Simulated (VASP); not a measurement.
# Si (I4/mmm) in VASP: a series of runs, part 2 of 2

VASP 6.6.1. The steps go on from the part before.

## 5. Single point, LDA (strain -0.015 along x and y, +0.000 along z, atoms carried along)

Contents of INCAR:

```
SYSTEM = Si
PREC = Accurate
ENCUT = 520
EDIFF = 1E-6
ISMEAR = 0
SIGMA = 0.15
LREAL = .False.
LASPH = .True.
NELM = 80
ALGO = Normal
ISIF = 2
LWAVE = .False.
LCHARG = .False.
NBANDS = 8
```

Contents of KPOINTS:

```
regular mesh
0
Gamma
  28 28 28
  0 0 0
```

Contents of POSCAR:

```
Si
1.0
   -1.6111279968      1.6111279968      1.3048122898
    1.6111279968     -1.6111279968      1.3048122898
    1.6111279968      1.6111279968     -1.3048122898
Si
1
Direct
    0.0000000000      0.0000000000      0.0000000000
```

Potentials or basis: VASP PAW LDA potentials, release 64 (Si).

The run is started by

```console
$ cat potpaw_LDA.64/Si/POTCAR > POTCAR
$ mpirun -np 1 vasp_std > vasp.out
```

OUTCAR:

```text
SYSTEM = Si
   PREC = Accurate
   ENCUT = 520
   EDIFF = 1E-6
   ISMEAR = 0
   LREAL = .False.
   LASPH = .True.
   NELM = 80
   ISIF = 2

 ion  position               nearest neighbor table
   1  0.000  0.000  0.000-

  LATTYP: Found a body centered tetragonal cell.
 ALAT       =     3.2222559936
 C/A-ratio  =     0.8098750021

  Lattice vectors:

 A1 = (  -1.6111279968,   1.6111279968,   1.3048122898)
 A2 = (   1.6111279968,  -1.6111279968,   1.3048122898)
 A3 = (   1.6111279968,   1.6111279968,  -1.3048122898)

Analysis of symmetry for initial positions (statically):
=====================================================================
 Subroutine PRICEL returns:
 Original cell was already a primitive cell.

 Routine SETGRP: Setting up the symmetry group for a
 body centered tetragonal supercell.

 Subroutine GETGRP returns: Found 16 space group operations
 (whereof 16 operations were pure point group operations)
 out of a pool of 16 trial point group operations.

The static configuration has the point symmetry D_4h.

[... 162 lines left out ...]
 cond. band min:      10.9752934482   @ k =  -0.3214  -0.3214   0.3214
 fundamental gap:      0.0105324975
 Fermi energy:        10.9738677906

 k-point     1 :       0.0000    0.0000    0.0000
  band No.  band energies     occupation
      1      -4.0084      2.00000
      2      20.5994      0.00000
      3      21.3049      0.00000
      4      21.3049      0.00000
      5      24.0702      0.00000
      6      25.1953      0.00000
      7      26.3990      0.00000
      8      26.3990      0.00000
[... 243 lines left out ...]
 k-point    24 :       0.3214    0.0357   -0.0000
  band No.  band energies     occupation
      1       0.1250      2.00000
      2      10.6704      1.99578
      3      16.2839      0.00000
      4      17.5153      0.00000
      5      19.0899      0.00000
      6      21.5129      0.00000
      7      28.1033      0.00000
      8      32.5507      0.00000

 [... further k-points ...]

------------------------ aborting loop because EDIFF is reached ----------------------------------------

  FORCE on cell =-STRESS in cart. coord.  units (eV):
  Direction    XX          YY          ZZ          XY          YZ          ZX
  --------------------------------------------------------------------------------------
  -------------------------------------------------------------------------------------
  Total        0.2702140      0.2702140      0.2555766      0.0000000      0.0000000      0.0000000
  in kB       31.9558421     31.9558421     30.2248058      0.0000000      0.0000000      0.0000000
  external PRESSURE =      31.3788300 kB  Pullay stress =       0.0000000 kB

 VOLUME and BASIS-vectors are now :
 -----------------------------------------------------------------------------
  energy-cutoff  :      520.00
  volume of cell :       13.55
      direct lattice vectors                 reciprocal lattice vectors
    -1.611127997  1.611127997  1.304812290     0.000000000  0.310341575  0.383196881
     1.611127997 -1.611127997  1.304812290     0.310341575  0.000000000  0.383196881
     1.611127997  1.611127997 -1.304812290     0.310341575  0.310341575  0.000000000

 POSITION                                       TOTAL-FORCE (eV/Angst)
 -----------------------------------------------------------------------------------
      0.00000      0.00000      0.00000         0.000000      0.000000     -0.000000
 -----------------------------------------------------------------------------------
    total drift:                                0.000000      0.000000      0.000000

  FREE ENERGIE OF THE ION-ELECTRON SYSTEM (eV)
  ---------------------------------------------------
  free  energy   TOTEN  =        -5.5617551884 eV

  energy  without entropy=       -5.5571461075  energy(sigma->0) =       -5.55945065
```

Wall time 42 s (1 thread of Intel Xeon 6975P-C (Granite Rapids), shared host); peak memory 0.24 GiB.

What came out:

```
Free energy            : -5.5618 eV
Pressure               : 3.1 GPa
Band gap on the k mesh : none (metal or under the smearing width)
```

Levels at points of the mesh, in eV from the Fermi level:
```tsv
k point	band 1	band 2	band 3	band 4	band 5
(0.00, 0.00, 0.00)	-14.98	9.63	10.33	10.33	13.10
(0.50, 0.00, 0.00)	-6.59	-6.11	4.91	6.32	6.70
(0.50, 0.50, 0.00)	-8.65	-7.58	9.29	11.64	11.97
(0.50, 0.50, 0.50)	-2.46	-2.46	-1.42	1.09	4.32
```

## 6. Single point, LDA (strain +0.000 along x and y, -0.015 along z, atoms carried along)

Contents of INCAR:

```
ALGO     = Normal         # electronic algorithm
EDIFF    = 1E-7           # SCF threshold, eV
ENCUT    = 520            # plane-wave cutoff, eV
GGA      = CA             # functional
ISIF     = 2              # what is computed and relaxed
ISMEAR   = 0              # smearing method
LASPH    = T              # aspherical terms in the spheres
LCHARG   = T              # write CHGCAR
LELF     = T              # ELF
LREAL    = F              # projectors in reciprocal space
LVHAR    = T            
LWAVE    = F              # write WAVECAR
NBANDS   = 8              # bands
NELM     = 80             # most SCF steps
PREC     = Accurate       # precision mode
SIGMA    = 0.15           # smearing width, eV
```

Contents of KPOINTS:

```
k-points
0
Gamma
  28 28 28
```

Contents of POSCAR:

```
Si
1.0
   -1.6356629409      1.6356629409      1.2852401055
    1.6356629409     -1.6356629409      1.2852401055
    1.6356629409      1.6356629409     -1.2852401055
Si
1
Direct
    0.0000000000      0.0000000000      0.0000000000
```

Potentials or basis: VASP PAW LDA potentials, release 64 (Si).

The run is started by

```console
$ cat potpaw_LDA.64/Si/POTCAR > POTCAR
$ mpirun -np 1 vasp_std > vasp.out
```

Run time: 44 s. Hardware: 1 thread of Intel Xeon 6975P-C (Granite Rapids), shared host; peak memory 0.25 GiB.

Results (log left out):

| Item | Value |
| --- | --- |
| Free energy | -5.5639 eV |
| Pressure | 1.6 GPa |
| Band gap on the k mesh | none (metal or under the smearing width) |

Stress tensor (GPa, compression positive):
```
1.25 0.00 0.00
0.00 1.25 0.00
0.00 0.00 2.44
```

Levels at points of the mesh, in eV from the Fermi level:
```
           k point  band 1  band 2  band 3  band 4  band 5  band 6
(0.00, 0.00, 0.00)  -14.85    9.20    9.77    9.77   12.53   14.44
(0.50, 0.00, 0.00)   -6.44   -5.89    4.79    6.20    6.40    9.33
(0.50, 0.50, 0.00)   -8.80   -7.54    9.80   12.00   12.08   12.30
(0.50, 0.50, 0.50)   -2.66   -2.66   -1.94    1.03    5.10    7.44
```

## 7. Overview

```tsv
cell	gap on the mesh (eV)	pressure (GPa)
strain -0.015 along x and y, -0.015 along z, atoms carried along	none	4.9
strain -0.030 along x and y, +0.030 along z, atoms carried along	none	3.3
strain +0.000 along x and y, -0.030 along z, atoms carried along	none	3.5
strain -0.015 along x and y, +0.000 along z, atoms carried along	none	3.1
strain +0.000 along x and y, -0.015 along z, atoms carried along	none	1.6
```

Alike in all rows: task single point; level LDA; potentials or basis VASP PAW LDA potentials, release 64 (Si); no spin polarisation; k mesh 28 × 28 × 28; cutoff (eV) 520; smearing gaussian 0.15 eV.

Total energies depend on the potentials used, so only differences within one code and one set of settings carry meaning.
